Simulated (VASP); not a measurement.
# Zr3Cu (Pm-3m) in VASP: notebook

The runs below take Zr3Cu through single point, with r2SCAN.

Program: VASP 6.6.1. These are calculated values, not measurements. Logs are shortened: lines on timing, memory, paths and dates and some standing lists are left out, and cuts for length are marked.

### 1 The cell of the first run

The structure is cubic, space group Pm-3m (No. 221). The conventional cell has a = 4.212 Å, b = 4.212 Å, c = 4.212 Å, α = 90.00°, β = 90.00°, γ = 90.00°. Zr (site symmetry 4/mmm) has 8 Zr at 2.98 Å and 4 Cu at 2.98 Å within 3.9 Å. Within 3.9 Å of Cu (site symmetry m-3m) lie 12 Zr at 2.98 Å.

### 2 Single point, r2SCAN (18.69 Å³/atom)

The input, POSCAR:

```
Zr3Cu
1.0
    4.2124601941      0.0000000000      0.0000000000
    0.0000000000      4.2124601941      0.0000000000
    0.0000000000      0.0000000000      4.2124601941
Zr Cu
3 1
Direct
    0.5000000000      0.5000000000      0.0000000000
    0.5000000000      0.0000000000      0.5000000000
    0.0000000000      0.5000000000      0.5000000000
    0.0000000000      0.0000000000      0.0000000000
```

The input, INCAR.step1:

```
PREC = Accurate
ENCUT = 520
ISMEAR = 0
SIGMA = 0.1
LREAL = False
LASPH = True
NELM = 80
NBANDS = 32
GGA = PE
ALGO = Normal
EDIFF = 1E-4
LWAVE = True
LCHARG = False
```

The input, INCAR.step2:

```
PREC = Accurate
ENCUT = 520
EDIFF = 1E-6
ISMEAR = 0
SIGMA = 0.1
LREAL = False
LASPH = True
NELM = 80
ALGO = Normal
ISIF = 2
LWAVE = False
LCHARG = False
METAGGA = R2SCAN
LMIXTAU = True
NBANDS = 32
ISTART = 1
```

The input, KPOINTS:

```
regular mesh
0
Gamma
  10 10 10
```

Potentials or basis: VASP PAW PBE potentials, release 64 (Zr_sv, Cu).

Command:

```
$ cat potpaw_PBE.64/Zr_sv/POTCAR potpaw_PBE.64/Cu/POTCAR > POTCAR
$ cp INCAR.step1 INCAR
$ mpirun -np 1 vasp_std > vasp.out
$ cp INCAR.step2 INCAR
$ mpirun -np 1 vasp_std > vasp.out
```

OUTCAR:

```text
PREC = Accurate
   ENCUT = 520
   EDIFF = 1E-6
   ISMEAR = 0
   LREAL = False
   LASPH = True
   NELM = 80
   ISIF = 2
   METAGGA = R2SCAN
   ISTART = 1

 ion  position               nearest neighbor table
   1  0.500  0.500  0.000-   2 2.98   3 2.98   4 2.98   2 2.98   3 2.98   2 2.98   4 2.98   2 2.98
                             3 2.98   4 2.98   3 2.98   4 2.98
   2  0.500  0.000  0.500-   1 2.98   3 2.98   4 2.98   1 2.98   4 2.98   1 2.98   3 2.98   1 2.98
                             3 2.98   4 2.98   4 2.98   3 2.98
   3  0.000  0.500  0.500-   1 2.98   2 2.98   4 2.98   1 2.98   4 2.98   2 2.98   4 2.98   4 2.98
                             1 2.98   2 2.98   1 2.98   2 2.98
   4  0.000  0.000  0.000-   1 2.98   2 2.98   3 2.98   2 2.98   3 2.98   1 2.98   3 2.98   3 2.98
                             1 2.98   2 2.98   2 2.98   1 2.98

  LATTYP: Found a simple cubic cell.
 ALAT       =     4.2124601941

  Lattice vectors:

 A1 = (   4.2124601941,   0.0000000000,   0.0000000000)
 A2 = (   0.0000000000,   4.2124601941,   0.0000000000)
 A3 = (   0.0000000000,   0.0000000000,   4.2124601941)

Analysis of symmetry for initial positions (statically):
=====================================================================
 Subroutine PRICEL returns:
 Original cell was already a primitive cell.

 Routine SETGRP: Setting up the symmetry group for a
 simple cubic supercell.

 Subroutine GETGRP returns: Found 48 space group operations
 (whereof 48 operations were pure point group operations)
 out of a pool of 48 trial point group operations.

The static configuration has the point symmetry O_h .

Analysis of symmetry for dynamics (positions and initial velocities):
=====================================================================
 Subroutine PRICEL returns:
 Original cell was already a primitive cell.

 Routine SETGRP: Setting up the symmetry group for a
 simple cubic supercell.

 Subroutine GETGRP returns: Found 48 space group operations
 (whereof 48 operations were pure point group operations)
 out of a pool of 48 trial point group operations.

The dynamic configuration has the point symmetry O_h .

 Subroutine INISYM returns: Found 48 space group operations
 (whereof 48 operations are pure point group operations),
 and found     1 'primitive' translations

----------------------------------------------------------------------------------------
[... 96 lines left out ...]
   NELM   =     80;   NELMIN=  2; NELMDL=  0     # of ELM steps
   EDIFF  = 0.1E-05   stopping-criterion for ELM
   LREAL  =      F    real-space projection
   EDIFFG = 0.1E-04   stopping-criterion for IOM
   NSW    =      0    number of steps for IOM
   IBRION =     -1    ionic relax: 0-MD 1-quasi-New 2-CG
   NFREE  =      0    steps in history (QN), initial steepest desc. (CG)
   ISIF   =      2    stress and relaxation
   ISYM   =      2    0-nonsym 1-usesym 2-fastsym
   POTIM  = 0.5000    time-step for ionic-motion
   TEBEG  =    0.0;   TEEND  =   0.0 temperature during run
   PSTRESS=    0.0 pullay stress
   NELECT =      47.0000    total number of electrons
   NUPDOWN=      -1.0000    fix difference up-down
   EMIN   =  10.00;   EMAX   =-10.00  energy-range for DOS
   EFERMI =   0.00;   METHOD = LEGACY
   ISMEAR =     0;   SIGMA  =   0.10  broadening in eV -4-tet -1-fermi 0-gaus
   EFERMI_NEDOS =   21; number of points for ismear=-14 and -15
   IALGO  =     38    algorithm
   IMIX   =      4    mixing-type and parameters
     AMIX     =   0.40;   BMIX     =  1.00
     AMIX_MAG =   1.60;   BMIX_MAG =  1.00
  volume/ion in A,a.u.               =      18.69       126.11
  Fermi-wavevector in a.u.,A,eV,Ry     =   1.402507  2.650354 26.763004  1.967025
  Thomas-Fermi vector in A             =   2.525262
   LORBIT       =      0    0 simple, 1 ext, 2 COOP (PROOUT), +10 PAW based schemes
   METAGGA = R2SCAN    functional components
   LHFCALC =     F    Hartree Fock is set to
   AEXX    =    0.0000 exact exchange contribution
   IVDW    =     0    specifies the selected vdW correction
   LEPSILON=     F    determine dielectric tensor
   LRPA    =     F    only Hartree local field effects (RPA)
 non-spin polarized calculation
 Gauss-broadening in eV      SIGMA  =   0.10
  energy-cutoff  :      520.00
  volume of cell :       74.75
 maximum number of plane-waves:      2040
 NGX is ok and might be reduce to    32
   NGX = 15   NGY = 15   NGZ = 15

 number of electron      47.0000032 magnetization

 Free energy of the ion-electron system (eV)
  ---------------------------------------------------
  ext. energy  EPLUGINS =         0.00000000
  ---------------------------------------------------
  free energy    TOTEN  =       -78.70945765 eV

  energy without entropy =      -78.68235579  energy(sigma->0) =      -78.69590672

 E-fermi :   9.4857     XC(G=0): -12.7090

 val. band max:        9.4791747704   @ k =   0.3000   0.3000   0.0000
 cond. band min:       9.5038440283   @ k =   0.5000   0.3000   0.1000
 fundamental gap:      0.0246692579
 Fermi energy:         9.4857246432

 k-point     1 :       0.0000    0.0000    0.0000
  band No.  band energies     occupation
      1     -40.6368      2.00000
      2     -40.2821      2.00000
      3     -40.2821      2.00000
      4     -18.5262      2.00000
      5     -18.5262      2.00000
      6     -18.5262      2.00000
[... 829 lines left out ...]
     31      14.2190      0.00000
     32      14.3382      0.00000

 [... further k-points ...]

------------------------ aborting loop because EDIFF is reached ----------------------------------------

  FORCE on cell =-STRESS in cart. coord.  units (eV):
  Direction    XX          YY          ZZ          XY          YZ          ZX
  --------------------------------------------------------------------------------------
  -------------------------------------------------------------------------------------
  Total        3.2971675      3.2971675      3.2971675     -0.0000000     -0.0000000     -0.0000000
  in kB       70.6714757     70.6714757     70.6714757     -0.0000000     -0.0000000     -0.0000000
  external PRESSURE =      70.6714757 kB  Pullay stress =       0.0000000 kB

 VOLUME and BASIS-vectors are now :
 -----------------------------------------------------------------------------
  energy-cutoff  :      520.00
  volume of cell :       74.75
      direct lattice vectors                 reciprocal lattice vectors
     4.212460194  0.000000000  0.000000000     0.237390967  0.000000000  0.000000000
     0.000000000  4.212460194  0.000000000     0.000000000  0.237390967  0.000000000
     0.000000000  0.000000000  4.212460194     0.000000000  0.000000000  0.237390967

 POSITION                                       TOTAL-FORCE (eV/Angst)
 -----------------------------------------------------------------------------------
      2.10623      2.10623      0.00000         0.000000      0.000000      0.000000
      2.10623      0.00000      2.10623         0.000000      0.000000      0.000000
      0.00000      2.10623      2.10623         0.000000      0.000000      0.000000
      0.00000      0.00000      0.00000         0.000000      0.000000      0.000000
 -----------------------------------------------------------------------------------
    total drift:                                0.000000     -0.000000     -0.000000

  FREE ENERGIE OF THE ION-ELECTRON SYSTEM (eV)
  ---------------------------------------------------
  free  energy   TOTEN  =       -78.7094576458 eV

  energy  without entropy=      -78.6823557858  energy(sigma->0) =      -78.69590672
```

OSZICAR.step1:

```text
N       E                     dE             d eps       ncg     rms          rms(c)
[... 11 lines left out ...]
DAV:  12    -0.290767565397E+02    0.34413E-01   -0.20796E-02  5256   0.216E+00    0.153E+00
DAV:  13    -0.290542307674E+02    0.22526E-01   -0.14892E-02  4512   0.190E+00    0.107E+00
DAV:  14    -0.290444806004E+02    0.97502E-02   -0.79567E-03  5128   0.120E+00    0.767E-01
DAV:  15    -0.290416344547E+02    0.28461E-02   -0.17019E-03  5056   0.487E-01    0.653E-01
DAV:  16    -0.290373031848E+02    0.43313E-02   -0.22911E-03  4408   0.920E-01    0.432E-01
DAV:  17    -0.290342642675E+02    0.30389E-02   -0.54623E-03  4664   0.128E+00    0.111E-01
DAV:  18    -0.290341727416E+02    0.91526E-04   -0.12295E-03  4768   0.291E-01    0.330E-02
DAV:  19    -0.290341775061E+02   -0.47645E-05   -0.78524E-05  2712   0.400E-02
   1 F= -.29034178E+02 E0= -.29021290E+02  d E =-.257745E-01
```

It took 4 min on 1 thread of Intel Xeon Platinum 8488C (Sapphire Rapids), shared host; peak memory 0.26 GiB.

Results:

| Item | Value |
| --- | --- |
| Free energy | -78.7095 eV |
| Pressure | 7.1 GPa |
| Band gap on the k mesh | zero (an odd number of electrons rules out a gap without spin polarisation) |

Caveat: the cell stands under pressure; the PAW data sets were made with another functional, which shifts forces and pressure a little.

### 3 Single point, r2SCAN (21.07 Å³/atom)

This run uses another cell than the first one, of 21.07 Å³/atom.

The input, POSCAR:

```
Zr3Cu
1.0
    4.3845848666      0.0000000000      0.0000000000
    0.0000000000      4.3845848666      0.0000000000
    0.0000000000      0.0000000000      4.3845848666
Zr Cu
3 1
Direct
    0.5000000000      0.5000000000      0.0000000000
    0.5000000000      0.0000000000      0.5000000000
    0.0000000000      0.5000000000      0.5000000000
    0.0000000000      0.0000000000      0.0000000000
```

The input, INCAR.step1:

```
PREC = Accurate
ENCUT = 520
ISMEAR = 0
SIGMA = 0.1
LREAL = F
LASPH = T
NELM = 100
NBANDS = 32
GGA = PE
ALGO = Normal
EDIFF = 1E-4
LWAVE = T
LCHARG = F
```

The input, INCAR.step2:

```
PREC = Accurate
ENCUT = 520
EDIFF = 1E-7
ISMEAR = 0
SIGMA = 0.1
LREAL = F
LASPH = T
NELM = 100
ALGO = Normal
ISIF = 2
LWAVE = F
LCHARG = F
METAGGA = R2SCAN
LMIXTAU = T
NBANDS = 32
ISTART = 1
```

The input, KPOINTS:

```
Automatic mesh
0
Gamma
  10 10 10
```

Potentials or basis: VASP PAW PBE potentials, release 64 (Zr_sv, Cu).

Command:

```
$ cat potpaw_PBE.64/Zr_sv/POTCAR potpaw_PBE.64/Cu/POTCAR > POTCAR
$ cp INCAR.step1 INCAR
$ mpirun -np 1 vasp_std > vasp.out
$ cp INCAR.step2 INCAR
$ mpirun -np 1 vasp_std > vasp.out
```

Run time: 6.2 min. Hardware: 1 thread of Intel Xeon Platinum 8488C (Sapphire Rapids), shared host; peak memory 0.29 GiB.

It converged, with:

* Free energy: -78.7350 eV
* Pressure: -5.1 GPa
* Band gap on the k mesh: zero (an odd number of electrons rules out a gap without spin polarisation)

Levels at points of the mesh, in eV from the Fermi level:
```csv
k point,band 20,band 21,band 22,band 23,band 24,band 25,band 26,band 27,band 28,band 29
"(0.00, 0.00, 0.00)",-0.95,-0.95,-0.95,-0.44,-0.44,2.63,2.63,2.63,3.26,3.26
"(0.50, 0.00, 0.00)",-2.12,-0.97,-0.74,-0.74,0.81,1.06,1.06,1.71,2.13,2.38
"(0.50, 0.50, 0.00)",-2.23,-1.04,-1.01,-0.26,-0.12,-0.12,1.28,1.28,2.53,2.53
"(0.50, 0.50, 0.50)",-1.42,-1.42,0.55,0.55,0.55,1.14,1.14,1.14,1.61,3.02
```

Caveat: the cell stands under tension; the PAW data sets were made with another functional, which shifts forces and pressure a little.

The gap in the log of VASP goes by the Fermi energy; the results here count the filled bands.